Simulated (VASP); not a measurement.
**GW-BSE spectrum of MgO (Periclase)**

Aim: the optical spectrum of MgO (Periclase) with the electron-hole interaction. The cell is of the rock-salt type, one of the forms listed for this formula. The start is a cell from a database of measured crystal structures.

Method: PBE; plane waves and PAW (Mg_GW, O_GW), in the first sound run; inputs show where later runs differ, in VASP 6.6.1.

**What experiment says.**

For MgO, rocksalt (bulk crystal), “Electronic structure of alkaline earth and post-transition metal oxides” (2009, arxiv:0908.1581) quotes earlier work: band gap (literature experimental gap) 7.83 eV [Literature value based on experiment; other listed experimental values range from 7.7 to …].

The database entry behind the starting cell differs from later determinations by our own check (about 0.1 % long), so it need not match the best structure at ambient conditions.

**1. The structure**

The structure is cubic, space group Fm-3m (No. 225). The conventional cell has a = 4.217 Å, b = 4.217 Å, c = 4.217 Å, α = 90.00°, β = 90.00°, γ = 90.00°. Mg has 6 O at 2.11 Å nearest. Nearest to O lie 6 Mg at 2.11 Å. Farther neighbours and most contacts between anions are not listed.

**2. Ground state**

The orbitals come from a self-consistent PBE run with a tight EDIFF and a narrow smearing. KPOINTS_OPT adds the bands along a path, which shows whether the mesh holds the band edges.

File INCAR:

```
SYSTEM = MgO
PREC = Accurate
ENCUT = 440
EDIFF = 1E-08
NELM = 100
ISMEAR = 0
SIGMA = 0.01
LREAL = .FALSE.
ALGO = Normal
GGA = PE
NBANDS = 10
LORBIT = 11
LWAVE = .TRUE.
LCHARG = .FALSE.
KPAR = 8
```

File POSCAR:

```
MgO
1.0
    0.0000000000      2.1085000000      2.1085000000
    2.1085000000      0.0000000000      2.1085000000
    2.1085000000      2.1085000000      0.0000000000
Mg O
1 1
Direct
    0.0000000000      0.0000000000      0.0000000000
    0.5000000000      0.5000000000      0.5000000000
```

File KPOINTS:

```
Automatic mesh
0
Gamma
6 6 6
0 0 0
```

File KPOINTS_OPT:

```
Line mode
12
Line-mode
Reciprocal
  0.00000000   0.00000000   0.00000000 GAMMA
  0.50000000   0.00000000   0.50000000 X

  0.50000000   0.00000000   0.50000000 X
  0.50000000   0.25000000   0.75000000 W

  0.50000000   0.25000000   0.75000000 W
  0.37500000   0.37500000   0.75000000 K

  0.37500000   0.37500000   0.75000000 K
  0.00000000   0.00000000   0.00000000 GAMMA

  0.00000000   0.00000000   0.00000000 GAMMA
  0.50000000   0.50000000   0.50000000 L

  0.50000000   0.50000000   0.50000000 L
  0.62500000   0.25000000   0.62500000 U

  0.62500000   0.25000000   0.62500000 U
  0.50000000   0.25000000   0.75000000 W

  0.50000000   0.25000000   0.75000000 W
  0.50000000   0.50000000   0.50000000 L

  0.50000000   0.50000000   0.50000000 L
  0.37500000   0.37500000   0.75000000 K

  0.62500000   0.25000000   0.62500000 U
  0.50000000   0.00000000   0.50000000 X
```

PAW data sets: Mg_GW and O_GW (PBE family, release 64).

Launch:

```console
mpirun -np 8 vasp_std
```

Output:

```text
[banner, memory and clock lines left out]
running    8 mpi-ranks, on    1 nodes
 distrk:  each k-point on    1 cores,    8 groups
 distr:  one band on    1 cores,    1 groups

 POSCAR found type information on POSCAR MgO
 POSCAR found :  2 types and       2 ions
|                                                                             |
|           W    W    AA    RRRRR   N    N  II  N    N   GGGG   !!!           |
|           W    W   A  A   R    R  NN   N  II  NN   N  G    G  !!!           |
|           W    W  A    A  R    R  N N  N  II  N N  N  G       !!!           |
|           W WW W  AAAAAA  RRRRR   N  N N  II  N  N N  G  GGG   !            |
|           WW  WW  A    A  R   R   N   NN  II  N   NN  G    G                |
|           W    W  A    A  R    R  N    N  II  N    N   GGGG   !!!           |
|                                                                             |
|     For optimal performance we recommend to set                             |
|       NCORE = 2 up to number-of-cores-per-socket                            |
|     NCORE specifies how many cores store one orbital (NPAR=cpu/NCORE).      |
|     This setting can greatly improve the performance of VASP for DFT.       |
|     The default, NCORE=1 might be grossly inefficient on modern             |
|     multi-core architectures or massively parallel machines. Do your        |
|     Unfortunately you need to use the default for GW and RPA                |
|     calculations (for HF NCORE is supported but not extensively tested      |
|     yet).                                                                   |
|                                                                             |

 LDA part: xc-table for (Slater+PW92), standard interpolation
 POSCAR, INCAR and KPOINTS ok, starting setup
 FFT: planning ... GRIDC
 FFT: planning ... GRID_SOFT
 FFT: planning ... GRID
 WAVECAR not read
 entering main loop
       N       E                     dE             d eps       ncg     rms          rms(c)
DAV:   1     0.281779429434E+02    0.28178E+02   -0.50302E+03   360   0.699E+02
DAV:   2    -0.122855273432E+02   -0.40463E+02   -0.36880E+02   344   0.207E+02
DAV:   3    -0.134696794172E+02   -0.11842E+01   -0.11828E+01   422   0.319E+01
DAV:   4    -0.134751182651E+02   -0.54388E-02   -0.54383E-02   390   0.236E+00
DAV:   5    -0.134751725617E+02   -0.54297E-04   -0.54295E-04   394   0.190E-01    0.712E+00
DAV:   6    -0.119432344190E+02    0.15319E+01   -0.89718E+00   444   0.280E+01    0.233E+00
DAV:   7    -0.119257121794E+02    0.17522E-01   -0.52806E-02   372   0.332E+00    0.136E+00
DAV:   8    -0.119185488005E+02    0.71634E-02   -0.28915E-02   346   0.298E+00    0.178E-01
DAV:   9    -0.119184232053E+02    0.12560E-03   -0.21614E-03   454   0.570E-01    0.703E-02
DAV:  10    -0.119184853303E+02   -0.62125E-04   -0.37028E-04   348   0.218E-01    0.639E-03
DAV:  11    -0.119184855738E+02   -0.24353E-06   -0.40846E-06   376   0.220E-02    0.357E-03
DAV:  12    -0.119184854927E+02    0.81102E-07   -0.29836E-07   362   0.548E-03    0.160E-03
DAV:  13    -0.119184854377E+02    0.54973E-07   -0.19791E-07   440   0.495E-03    0.676E-05
DAV:  14    -0.119184854236E+02    0.14098E-07   -0.72325E-10   222   0.315E-04    0.385E-05
DAV:  15    -0.119184854202E+02    0.34008E-08   -0.28961E-10   204   0.242E-04
   1 F= -.11918485E+02 E0= -.11918485E+02  d E =-.999322E-27
 Start KPOINTS_OPT (optional k-point list driver)
k-point batch [1-16\120]
       N       E                     dE             ncg
DAV:   1     0.498268089397E+03   -0.31694E+04      336
DAV:   2    -0.234480189503E+03   -0.73275E+03      372
DAV:   3    -0.260709736998E+03   -0.26230E+02      416
DAV:   4    -0.260860527500E+03   -0.15079E+00      396
DAV:   5    -0.260862027590E+03   -0.15001E-02      402
DAV:   6    -0.260862051401E+03   -0.23811E-04      402
DAV:   7    -0.260862051555E+03   -0.15403E-06      442
DAV:   8    -0.260862051556E+03   -0.68076E-09      372
[...]
k-point batch [113-120\120]
       N       E                     dE             ncg
DAV:   1     0.281981634412E+04   -0.27194E+04      168
DAV:   2     0.250523705445E+04   -0.31458E+03      192
DAV:   3     0.249695769903E+04   -0.82794E+01      182
DAV:   4     0.249691141646E+04   -0.46283E-01      214
DAV:   5     0.249691108852E+04   -0.32793E-03      212
DAV:   6     0.249691108616E+04   -0.23592E-05      216
DAV:   7     0.249691108614E+04   -0.24871E-07      216
DAV:   8     0.249691108614E+04   -0.45020E-10      190
 writing wavefunctions
```

The job ended after 4 s (8 MPI ranks of Intel Xeon Platinum 8488C (Sapphire Rapids), shared host; peak memory 0.96 GiB).

The logs omit lines about the potential files and the build; timing stands in the text.

From OUTCAR (step 2):

```text
ion  position               nearest neighbor table
   1  0.000  0.000  0.000-   2 2.11   2 2.11   2 2.11   2 2.11   2 2.11   2 2.11
   2  0.500  0.500  0.500-   1 2.11   1 2.11   1 2.11   1 2.11   1 2.11   1 2.11

  LATTYP: Found a face centered cubic cell.
 ALAT       =     4.2170000000

 Subroutine GETGRP returns: Found 48 space group operations
 (whereof 48 operations were pure point group operations)

The static configuration has the point symmetry O_h .

 Found     16 irreducible k-points:

   k-points           NKPTS =     16   k-points in BZ     NKDIM =     16   number of bands    NBANDS=     10

   dimension x,y,z NGX =    20 NGY =   20 NGZ =   20
   dimension x,y,z NGXF=    40 NGYF=   40 NGZF=   40

   ENCUT  =  440.0 eV  32.34 Ry    5.69 a.u.   5.10  5.10  5.10*2*pi/ulx,y,z

   NELECT =       8.0000    total number of electrons

 k-points in reciprocal lattice and weights: Automatic mesh
   0.00000000  0.00000000  0.00000000       0.005
   0.16666667  0.00000000  0.00000000       0.037
   0.33333333  0.00000000  0.00000000       0.037
   0.50000000  0.00000000  0.00000000       0.019
   0.16666667  0.16666667  0.00000000       0.028
   0.33333333  0.16666667  0.00000000       0.111
   0.50000000  0.16666667  0.00000000       0.111
  -0.33333333  0.16666667  0.00000000       0.111
  -0.16666667  0.16666667  0.00000000       0.056
[...]
-0.33333333  0.33333333  0.16666667       0.111
  -0.33333333  0.50000000  0.16666667       0.056

 average (electrostatic) potential at core
       1 -35.0748       2 -69.6280

 E-fermi :   3.2311

 k-point     1 :       0.0000    0.0000    0.0000
  band No.  band energies     occupation
      1     -14.0907      2.00000
      2       3.1585      2.00000
      3       3.1585      2.00000
      4       3.1585      2.00000
      5       7.8495      0.00000
      6      18.9459      0.00000
      7      18.9459      0.00000
      8      18.9459      0.00000
      9      22.8515      0.00000
    ...

 k-point     2 :       0.1667    0.0000    0.0000
  band No.  band energies     occupation
      1     -13.8081      2.00000
      2       1.6570      2.00000
      3       2.9887      2.00000
      4       2.9887      2.00000
      5       9.2745      0.00000
      6      16.6124      0.00000
      7      19.5076      0.00000
      8      19.5076      0.00000
      9      23.2799      0.00000
    ...

 k-point     3 :       0.3333    0.0000    0.0000
  band No.  band energies     occupation
      1     -13.1787      2.00000
      2      -0.5009      2.00000
      3       2.6635      2.00000
      4       2.6635      2.00000
      5      10.7979      0.00000
      6      15.4495      0.00000
      7      19.6677      0.00000
      8      19.6677      0.00000
      9      24.0066      0.00000
    ...

  Total       -0.0320581     -0.0320581     -0.0320581      0.0000000      0.0000000     -0.0000000
  in kB       -2.7396637     -2.7396637     -2.7396637      0.0000000      0.0000000     -0.0000000
  external PRESSURE =      -2.7396637 kB  Pullay stress =       0.0000000 kB

  energy-cutoff  :      440.00
  volume of cell :       18.75
      direct lattice vectors                 reciprocal lattice vectors
     0.000000000  2.108500000  2.108500000    -0.237135404  0.237135404  0.237135404
     2.108500000  0.000000000  2.108500000     0.237135404 -0.237135404  0.237135404
     2.108500000  2.108500000  0.000000000     0.237135404  0.237135404 -0.237135404

 POSITION                                       TOTAL-FORCE (eV/Angst)
 -----------------------------------------------------------------------------------
      0.00000      0.00000      0.00000        -0.000000      0.000000     -0.000000
      2.10850      2.10850      2.10850         0.000000     -0.000000      0.000000
 -----------------------------------------------------------------------------------
    total drift:                                0.000000      0.000000      0.000000

  FREE ENERGIE OF THE ION-ELECTRON SYSTEM (eV)
  ---------------------------------------------------
  free  energy   TOTEN  =       -11.9184854202 eV

  energy  without entropy=      -11.9184854202  energy(sigma->0) =      -11.91848542

 total charge
# of ion       s       p       d       tot
------------------------------------------
    1        0.145   0.178   0.079   0.402
    2        1.521   3.517   0.000   5.038
--------------------------------------------------
tot          1.667   3.695   0.079   5.440

[... 3 further parts left out ...]
```

This step gave:

```yaml
free_energy_toten: -11.92 eV
fermi_energy: 3.231 eV
pressure: -0.2740 GPa
least_gap_on_mesh_and_path: 4.691 eV
least_direct_gap_on_mesh_and_path: 4.691 eV
```

The highest empty bands on the path are converged less tightly, to about 0.1 eV. Electronic bands along the path, in eV, zero at the valence-band top; v1 is the highest filled band, c1 the lowest empty one:

| point | v3 | v2 | v1 | c1 | c2 |
| --- | --- | --- | --- | --- | --- |
| Γ | 0.00 | 0.00 | 0.00 | 4.69 | 15.79 |
| 0.55 of the way | -2.87 | -0.82 | -0.82 | 8.40 | 10.81 |
| X | -4.07 | -1.34 | -1.34 | 9.12 | 9.93 |
| 0.55 of the way | -3.71 | -1.98 | -1.59 | 10.14 | 10.95 |
| W | -2.94 | -2.94 | -1.76 | 11.63 | 11.63 |
| 0.45 of the way | -3.31 | -2.69 | -1.49 | 10.74 | 11.89 |
| K | -3.48 | -2.70 | -1.14 | 10.08 | 11.73 |
| 0.45 of the way | -3.14 | -1.39 | -0.46 | 8.51 | 11.86 |
| Γ | 0.00 | 0.00 | 0.00 | 4.69 | 15.79 |
| 0.55 of the way | -2.95 | -0.38 | -0.38 | 7.26 | 12.42 |
| L | -4.60 | -0.65 | -0.65 | 7.88 | 12.56 |
| 0.45 of the way | -4.21 | -1.57 | -0.81 | 9.06 | 12.31 |
| U | -3.48 | -2.70 | -1.14 | 10.08 | 11.73 |
| 0.45 of the way | -3.36 | -2.69 | -1.40 | 10.56 | 11.84 |
| W | -2.94 | -2.94 | -1.76 | 11.63 | 11.63 |
| 0.45 of the way | -3.88 | -2.08 | -1.05 | 9.89 | 12.10 |
| L | -4.60 | -0.65 | -0.65 | 7.88 | 12.56 |
| 0.45 of the way | -4.21 | -1.57 | -0.81 | 9.06 | 12.31 |
| K | -3.48 | -2.70 | -1.14 | 10.08 | 11.73 |
| jump to U | -3.48 | -2.70 | -1.14 | 10.08 | 11.73 |
| 0.45 of the way | -3.89 | -1.87 | -1.28 | 9.56 | 10.55 |
| X | -4.07 | -1.34 | -1.34 | 9.12 | 9.93 |

Of the projections kept (Mg, O), the largest for each band there; the rest of the weight can lie on other orbitals:

| point | v3 | v2 | v1 | c1 | c2 |
| --- | --- | --- | --- | --- | --- |
| Γ | O 0.98 | O 0.98 | O 0.98 | O 0.54 | Mg 1.00 |
| X | O 0.84 | O 0.93 | O 0.93 | Mg 1.00 | Mg 0.89 |
| W | O 0.87 | O 0.87 | O 0.89 | O 0.68 | O 0.68 |
| K | O 0.86 | O 0.86 | O 0.94 | Mg 0.68 | Mg 0.67 |
| Γ | O 0.98 | O 0.98 | O 0.98 | O 0.54 | Mg 1.00 |
| L | O 0.79 | O 0.96 | O 0.96 | Mg 0.60 | O 0.72 |

The electronic bands as a text plot (rows in eV, shown from -4.6 to 9.7 only):

```
    9.4 |      ++ ++        +                        +     +   ++
    8.8 |     +  +                          +         +   +
    8.2 |    +               +             +           + +
    7.6 |                     +        ++++             +
    7.0 |   +                         +
    6.4 |                      +     +
    5.9 |  +                        +
    5.3 | +                     +  +
    4.7 |+                       ++
    4.1 |
    3.5 |
    2.9 |
    2.3 |
    1.7 |
    1.1 |
    0.5 |
   -0.1 |***                  *********
   -0.7 | * ***           ***** *  *   *******       ********
   -1.3 |  *   *****   ***   * *    *      ** ***  ** *   *  ****
   -1.9 |   *      ****     *        *       *   **  *     *   *
   -2.5 |            * *****  *               **** **       ***
   -3.1 |    **      ***     *        *         ****
   -3.7 |      **  **   *****          *     ***    *       ****
   -4.3 |        **                     *****        *******    *
         Γ       X    W  K        Γ      L     U  W     L   K|U X
```

The cell has a gap of 4.69 eV on mesh and path.

**3. Empty bands**

ALGO = Exact makes the empty bands from the converged ground state in one step. LOPTICS writes the k-derivatives of the orbitals (WAVEDER), which give the long-wavelength limit of the screening.

File INCAR:

```
SYSTEM = MgO
PREC = Accurate
ENCUT = 440
ISMEAR = 0
SIGMA = 0.01
LREAL = .FALSE.
GGA = PE
NBANDS = 48
ALGO = Exact
NELM = 1
LWAVE = .TRUE.
LCHARG = .FALSE.
LOPTICS = .TRUE.
NEDOS = 1000
CSHIFT = 0.1
```

POSCAR is that of step 2.

KPOINTS is that of step 2.

Launch:

```console
mpirun -np 8 vasp_std
```

Output:

```text
[banner, memory and clock lines left out]
running    8 mpi-ranks, on    1 nodes
 distrk:  each k-point on    8 cores,    1 groups
 distr:  one band on    1 cores,    8 groups

 POSCAR found type information on POSCAR MgO
 POSCAR found :  2 types and       2 ions
 [... a notice as in an earlier step ...]

 LDA part: xc-table for (Slater+PW92), standard interpolation
 found WAVECAR, reading the header
  number of bands has changed, file:    10 present:    48
  trying to continue reading WAVECAR, but it might fail
 POSCAR, INCAR and KPOINTS ok, starting setup
 FFT: planning ... GRIDC
 FFT: planning ... GRID_SOFT
 FFT: planning ... GRID
 reading WAVECAR
 random initialization beyond band           10
 the WAVECAR file was read successfully
 initial charge from wavefunction
 entering main loop
       N       E                     dE             d eps       ncg     rms          rms(c)
DIA:   1    -0.119184854191E+02   -0.11918E+02    0.00000E+00     0   0.000E+00
   1 F= -.11918485E+02 E0= -.11918485E+02  d E =-.233633E-96
 writing wavefunctions
 optical routines
 imaginary and real dielectric function
 recalculating local potential from charge density
 direction            1
 direction            2
 direction            3
```

Elapsed: 2.8 s, on 8 MPI ranks; peak memory 0.88 GiB; 15 s of CPU time.

Parts of OUTCAR (step 3):

```text
The static configuration has the point symmetry O_h .

 Found     16 irreducible k-points:

   k-points           NKPTS =     16   k-points in BZ     NKDIM =     16   number of bands    NBANDS=     48

   NELECT =       8.0000    total number of electrons

 E-fermi :   3.3045

 k-point     4 :       0.5000    0.0000    0.0000
  band No.  band energies     occupation
      1     -12.8158      2.00000
      2      -1.4424      2.00000
      3       2.5126      2.00000
      4       2.5126      2.00000
      5      11.0349      0.00000
      6      15.7225      0.00000
      7      19.3891      0.00000
      8      19.3891      0.00000
      9      23.9687      0.00000
    ...

 k-point     6 :       0.3333    0.1667    0.0000
  band No.  band energies     occupation
      1     -13.2208      2.00000
      2       0.0832      2.00000
      3       2.3014      2.00000
      4       2.4498      2.00000
      5      11.4218      0.00000
      6      14.6834      0.00000
      7      18.3901      0.00000
      8      20.2839      0.00000
      9      21.4458      0.00000
    ...

  Total       -0.0321206     -0.0321206     -0.0321206      0.0000000     -0.0000000     -0.0000000
  in kB       -2.7450061     -2.7450061     -2.7450061      0.0000000     -0.0000000     -0.0000000
  external PRESSURE =      -2.7450061 kB  Pullay stress =       0.0000000 kB

 POSITION                                       TOTAL-FORCE (eV/Angst)
 -----------------------------------------------------------------------------------
      0.00000      0.00000      0.00000         0.000000     -0.000000      0.000000
      2.10850      2.10850      2.10850        -0.000000      0.000000     -0.000000
 -----------------------------------------------------------------------------------
    total drift:                                0.000000      0.000000      0.000000

  FREE ENERGIE OF THE ION-ELECTRON SYSTEM (eV)
  ---------------------------------------------------
  free  energy   TOTEN  =       -11.9184854191 eV

  energy  without entropy=      -11.9184854191  energy(sigma->0) =      -11.91848542

 plasma frequency squared (from intraband transitions) (eV^2)
  --------------------------------------------------------------------------------------
       0.000       0.000       0.000
       0.000       0.000       0.000
       0.000       0.000       0.000

[... 12 parts as in an earlier step ...]
```

The gap is read on the k-mesh alone, so it is an upper bound where the band edges lie off the mesh.

A gap read on the k-mesh alone can miss the band edges.

This step gave:

| Item | Value |
| --- | --- |
| gap on the k-mesh | 4.691 eV |
| least direct gap on the k-mesh | 4.691 eV |

WAVECAR now holds 48 bands for 8 electrons. Its independent-particle dielectric tensor has xx, yy, zz = 3.2, 3.2, 3.2 on this mesh, which isn't tested for convergence in mesh or bands and lacks local fields.

(Part 1 of 3 ends here.)

[Lines on the potential files, build, host, timing and source positions are cut from VASP's logs without a mark.]

[Logs are printed without paths, hosts, clocks, repeated set-up lines and the standing remarks that a program may print on its own settings, such as how far it seeks lower states.]

[Hosts, paths, dates, database ids (printed as entryN), source tags and the programs' standing remarks are cut or masked in the printed files.]

[Pressures printed for these runs are not shown converged in the cutoff: they can be off by several GPa and have the wrong sign.]

[In band tables of VASP the shares of atoms and orbitals are scaled to a sum of 1 inside the atoms' spheres.]
